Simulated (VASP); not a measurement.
# K3Pd (Pm-3m) in VASP: single point with PBEsol

Aim: the single point of K3Pd with PBEsol.

Everything below comes from runs of VASP 6.6.1. Logs are shortened: lines on timing, memory, paths and dates and some standing lists are left out, and cuts for length are marked.

## Step 1: The cell of the first run

The structure is cubic, space group Pm-3m (No. 221). Conventional cell: a = 5.292 Å, b = 5.292 Å, c = 5.292 Å, α = 90.00°, β = 90.00°, γ = 90.00°. K (site symmetry 4/mmm) has 8 K at 3.74 Å and 4 Pd at 3.74 Å within 4.9 Å. Within 4.9 Å of Pd (site symmetry m-3m) lie 12 K at 3.74 Å.

## Step 2: Single point, PBEsol

INCAR

```
PREC     = Accurate       # precision mode
ENCUT    = 520            # plane-wave cutoff, eV
EDIFF    = 1E-6           # SCF threshold, eV
ISMEAR   = 1              # smearing method
SIGMA    = 0.1            # smearing width, eV
LREAL    = F              # projectors in reciprocal space
LASPH    = T              # aspherical terms in the spheres
NELM     = 100            # most SCF steps
ALGO     = Normal         # electronic algorithm
ISIF     = 2              # what is computed and relaxed
LWAVE    = F              # write WAVECAR
LCHARG   = T              # write CHGCAR
GGA      = PS             # functional
LELF     = T              # ELF
LVHAR    = T            
NBANDS   = 26             # bands
```

KPOINTS

```
regular mesh
0
Gamma
  8 8 8
```

POSCAR

```
K3Pd
1.0
    5.2922090288      0.0000000000      0.0000000000
    0.0000000000      5.2922090288      0.0000000000
    0.0000000000      0.0000000000      5.2922090288
K Pd
3 1
Direct
    0.5000000000      0.5000000000      0.0000000000
    0.5000000000      0.0000000000      0.5000000000
    0.0000000000      0.5000000000      0.5000000000
    0.0000000000      0.0000000000      0.0000000000
```

Potentials or basis: VASP PAW PBE potentials, release 64 (K_sv, Pd).

On the command line:

```bash
> cat potpaw_PBE.64/K_sv/POTCAR potpaw_PBE.64/Pd/POTCAR > POTCAR
> mpirun -np 1 vasp_std > vasp.out
```

OUTCAR:

```text
PREC = Accurate
   ENCUT = 520
   EDIFF = 1E-6
   ISMEAR = 1
   LREAL = F
   LASPH = T
   NELM = 100
   ISIF = 2
   GGA = PS

 ion  position               nearest neighbor table
   1  0.500  0.500  0.000-   2 3.74   3 3.74   2 3.74   3 3.74   2 3.74   2 3.74   3 3.74   3 3.74

   2  0.500  0.000  0.500-   1 3.74   3 3.74   1 3.74   1 3.74   3 3.74   1 3.74   3 3.74   3 3.74

   3  0.000  0.500  0.500-   1 3.74   2 3.74   1 3.74   2 3.74   1 3.74   2 3.74   1 3.74   2 3.74

   4  0.000  0.000  0.000-

  LATTYP: Found a simple cubic cell.
 ALAT       =     5.2922090288

  Lattice vectors:

 A1 = (   5.2922090288,   0.0000000000,   0.0000000000)
 A2 = (   0.0000000000,   5.2922090288,   0.0000000000)
 A3 = (   0.0000000000,   0.0000000000,   5.2922090288)

Analysis of symmetry for initial positions (statically):
=====================================================================
 Subroutine PRICEL returns:
 Original cell was already a primitive cell.

 Routine SETGRP: Setting up the symmetry group for a
 simple cubic supercell.

 Subroutine GETGRP returns: Found 48 space group operations
 (whereof 48 operations were pure point group operations)
 out of a pool of 48 trial point group operations.

The static configuration has the point symmetry O_h .

Analysis of symmetry for dynamics (positions and initial velocities):
=====================================================================
 Subroutine PRICEL returns:
 Original cell was already a primitive cell.

 Routine SETGRP: Setting up the symmetry group for a
 simple cubic supercell.

 Subroutine GETGRP returns: Found 48 space group operations
 (whereof 48 operations were pure point group operations)
 out of a pool of 48 trial point group operations.

The dynamic configuration has the point symmetry O_h .

 Subroutine INISYM returns: Found 48 space group operations
 (whereof 48 operations are pure point group operations),
 and found     1 'primitive' translations

----------------------------------------------------------------------------------------

                                     Primitive cell

  volume of cell :     148.2214

  direct lattice vectors                    reciprocal lattice vectors
     5.292209029  0.000000000  0.000000000     0.188957011  0.000000000  0.000000000
     0.000000000  5.292209029  0.000000000     0.000000000  0.188957011  0.000000000
     0.000000000  0.000000000  5.292209029     0.000000000  0.000000000  0.188957011

  length of vectors
     5.292209029  5.292209029  5.292209029     0.188957011  0.188957011  0.188957011

  position of ions in fractional coordinates (direct lattice)
     0.500000000  0.500000000  0.000000000
     0.500000000  0.000000000  0.500000000
     0.000000000  0.500000000  0.500000000
     0.000000000  0.000000000  0.000000000

  ion indices of the primitive-cell ions
   primitive index   ion index
                 1           1
                 2           2
                 3           3
                 4           4

----------------------------------------------------------------------------------------

 KPOINTS: regular mesh

Automatic generation of k-mesh.
 Grid dimensions read from file:
 generate k-points for:    8    8    8

 Generating k-lattice:

  Cartesian coordinates                     Fractional coordinates (reciprocal lattice)
     0.023619626  0.000000000  0.000000000     0.125000000  0.000000000  0.000000000
     0.000000000  0.023619626  0.000000000     0.000000000  0.125000000  0.000000000
     0.000000000  0.000000000  0.023619626     0.000000000  0.000000000  0.125000000

  Length of vectors
     0.023619626  0.023619626  0.023619626

  Shift w.r.t. Gamma in fractional coordinates (k-lattice)
     0.000000000  0.000000000  0.000000000

 Subroutine IBZKPT returns following result:
 ===========================================

 Found     35 irreducible k-points:

 Following reciprocal coordinates:
            Coordinates               Weight
  0.000000  0.000000  0.000000      1.000000
  0.125000  0.000000  0.000000      6.000000
  0.250000  0.000000  0.000000      6.000000
  0.375000  0.000000  0.000000      6.000000
  0.500000  0.000000  0.000000      3.000000
  0.125000  0.125000  0.000000     12.000000
[... 16 lines left out ...]
  0.375000  0.375000  0.125000     24.000000
  0.500000  0.375000  0.125000     24.000000
 [... further k-points ...]
   k-points           NKPTS =     35   k-points in BZ     NKDIM =     35   number of bands    NBANDS=     26
   number of dos      NEDOS =    301   number of ions     NIONS =      4
   total plane-waves  NPLWV =  64000
   dimension x,y,z NGX =    40 NGY =   40 NGZ =   40
   dimension x,y,z NGXF=    80 NGYF=   80 NGZF=   80
   ions per type =               3   1
   NGX,Y,Z   is equivalent  to a cutoff of  12.57, 12.57, 12.57 a.u.
   NGXF,Y,Z  is equivalent  to a cutoff of  25.13, 25.13, 25.13 a.u.
 SYSTEM =  unknown system
   PREC   = accura    normal or accurate (medium, high low for compatibility)
   ISTART =      0    job   : 0-new  1-cont  2-samecut
   ICHARG =      2    charge: 1-file 2-atom 10-const
   ISPIN  =      1    spin polarized calculation?
   LNONCOLLINEAR =      F non collinear calculations
   LSORBIT =      F    spin-orbit coupling
   LASPH  =      T    aspherical Exc in radial PAW
   ENCUT  =  520.0 eV  38.22 Ry    6.18 a.u.   9.84  9.84  9.84*2*pi/ulx,y,z
   NELM   =    100;   NELMIN=  2; NELMDL= -5     # of ELM steps
   EDIFF  = 0.1E-05   stopping-criterion for ELM
   LREAL  =      F    real-space projection
   EDIFFG = 0.1E-04   stopping-criterion for IOM
   NSW    =      0    number of steps for IOM
   IBRION =     -1    ionic relax: 0-MD 1-quasi-New 2-CG
   NFREE  =      0    steps in history (QN), initial steepest desc. (CG)
   ISIF   =      2    stress and relaxation
   ISYM   =      2    0-nonsym 1-usesym 2-fastsym
   POTIM  = 0.5000    time-step for ionic-motion
   TEBEG  =    0.0;   TEEND  =   0.0 temperature during run
   PSTRESS=    0.0 pullay stress
   NELECT =      37.0000    total number of electrons
   NUPDOWN=      -1.0000    fix difference up-down
   EMIN   =  10.00;   EMAX   =-10.00  energy-range for DOS
   EFERMI =   0.00;   METHOD = LEGACY
   ISMEAR =     1;   SIGMA  =   0.10  broadening in eV -4-tet -1-fermi 0-gaus
   EFERMI_NEDOS =   21; number of points for ismear=-14 and -15
   IALGO  =     38    algorithm
   IMIX   =      4    mixing-type and parameters
     AMIX     =   0.40;   BMIX     =  1.00
     AMIX_MAG =   1.60;   BMIX_MAG =  1.00
  volume/ion in A,a.u.               =      37.06       250.06
  Fermi-wavevector in a.u.,A,eV,Ry     =   1.030794  1.947918 14.456675  1.062536
  Thomas-Fermi vector in A             =   2.164910
   LORBIT       =      0    0 simple, 1 ext, 2 COOP (PROOUT), +10 PAW based schemes
   GGA     = PS    functional components
   LHFCALC =     F    Hartree Fock is set to
   AEXX    =    0.0000 exact exchange contribution
   IVDW    =     0    specifies the selected vdW correction
   LEPSILON=     F    determine dielectric tensor
   LRPA    =     F    only Hartree local field effects (RPA)
 non-spin polarized calculation
 Methfessel and Paxton  Order N= 1 SIGMA  =   0.10
  energy-cutoff  :      520.00
  volume of cell :      148.22
 maximum number of plane-waves:      4032
 NGX is ok and might be reduce to    40
   NGX = 19   NGY = 19   NGZ = 19

 number of electron      36.9999987 magnetization

 Free energy of the ion-electron system (eV)
  ---------------------------------------------------
  ext. energy  EPLUGINS =         0.00000000
  ---------------------------------------------------
  free energy    TOTEN  =        -8.19803860 eV

  energy without entropy =       -8.19770796  energy(sigma->0) =       -8.19792839

 E-fermi :   1.5204     XC(G=0):  -7.8021

 val. band max:        1.5047761059   @ k =   0.2500   0.0000   0.0000
 cond. band min:       1.5377046164   @ k =   0.3750   0.3750   0.0000
 fundamental gap:      0.0329285105
 Fermi energy:         1.5203724318

 k-point     1 :       0.0000    0.0000    0.0000
  band No.  band energies     occupation
      1     -30.0705      2.00000
      2     -29.9960      2.00000
      3     -29.9960      2.00000
      4     -13.8425      2.00000
      5     -13.8425      2.00000
      6     -13.8425      2.00000
[... 18 lines left out ...]
     25       4.8540      0.00000
     26       4.8540      0.00000

 k-point     2 :       0.1250    0.0000    0.0000
  band No.  band energies     occupation
      1     -30.0680      2.00000
      2     -29.9985      2.00000
      3     -29.9959      2.00000
      4     -13.8352      2.00000
      5     -13.8352      2.00000
      6     -13.8315      2.00000
[... 18 lines left out ...]
     25       4.9536      0.00000
     26       5.0462      0.00000

 k-point     3 :       0.2500    0.0000    0.0000
  band No.  band energies     occupation
      1     -30.0610      2.00000
      2     -30.0054      2.00000
      3     -29.9959      2.00000
      4     -13.8161      2.00000
      5     -13.8161      2.00000
      6     -13.8000      2.00000
[... 18 lines left out ...]
     25       5.1167      0.00000
     26       5.1167      0.00000

 k-point     4 :       0.3750    0.0000    0.0000
  band No.  band energies     occupation
      1     -30.0515      2.00000
      2     -30.0148      2.00000
      3     -29.9958      2.00000
      4     -13.7942      2.00000
      5     -13.7942      2.00000
      6     -13.7554      2.00000
[... 18 lines left out ...]
     25       5.2462      0.00000
     26       5.2462      0.00000
[... 496 lines left out ...]
      1     -30.0368      2.00000
      2     -30.0205      2.00000
      3     -30.0043      2.00000
      4     -13.8986      2.00000
      5     -13.7125      2.00000
      6     -13.6708      2.00000
[... 18 lines left out ...]
     25       5.2821      0.00000
     26       5.7911      0.00000

 k-point    23 :       0.3750    0.3750    0.1250
  band No.  band energies     occupation
      1     -30.0349      2.00000
      2     -30.0168      2.00000
      3     -30.0097      2.00000
      4     -13.9209      2.00000
      5     -13.7035      2.00000
      6     -13.6866      2.00000
[... 18 lines left out ...]
     25       4.9178      0.00000
     26       5.8759      0.00000

 k-point    24 :       0.5000    0.3750    0.1250
  band No.  band energies     occupation
      1     -30.0293      2.00000
      2     -30.0204      2.00000
      3     -30.0117      2.00000
      4     -13.9288      2.00000
      5     -13.7051      2.00000
      6     -13.6868      2.00000
[... 18 lines left out ...]
     25       4.9309      0.00000
     26       5.9991      0.00000

 [... further k-points ...]
[... 5 lines left out ...]
  --------------------------------------------------------------------------------------
  -------------------------------------------------------------------------------------
  Total        0.0101969      0.0101969      0.0101969      0.0000000      0.0000000     -0.0000000
  in kB        0.1102214      0.1102214      0.1102214      0.0000000      0.0000000     -0.0000000
  external PRESSURE =       0.1102214 kB  Pullay stress =       0.0000000 kB

 VOLUME and BASIS-vectors are now :
 -----------------------------------------------------------------------------
  energy-cutoff  :      520.00
  volume of cell :      148.22
      direct lattice vectors                 reciprocal lattice vectors
     5.292209029  0.000000000  0.000000000     0.188957011  0.000000000  0.000000000
     0.000000000  5.292209029  0.000000000     0.000000000  0.188957011  0.000000000
     0.000000000  0.000000000  5.292209029     0.000000000  0.000000000  0.188957011

 POSITION                                       TOTAL-FORCE (eV/Angst)
 -----------------------------------------------------------------------------------
      2.64610      2.64610      0.00000         0.000000      0.000000      0.000000
      2.64610      0.00000      2.64610         0.000000      0.000000      0.000000
      0.00000      2.64610      2.64610         0.000000      0.000000      0.000000
      0.00000      0.00000      0.00000         0.000000      0.000000      0.000000
 -----------------------------------------------------------------------------------
    total drift:                               -0.000000     -0.000000     -0.000000

  FREE ENERGIE OF THE ION-ELECTRON SYSTEM (eV)
  ---------------------------------------------------
  free  energy   TOTEN  =        -8.1980385999 eV

  energy  without entropy=       -8.1977079613  energy(sigma->0) =       -8.19792839
```

Wall time 1.7 min (1 thread of AMD EPYC 7R43 (Zen 3), shared host); peak memory 0.29 GiB.

Results:

| Quantity | Value |
| --- | --- |
| Free energy | -8.1980 eV |
| Pressure | 0.0 GPa |

Caveat: the PAW data sets were made with another functional, which shifts forces and pressure a little.
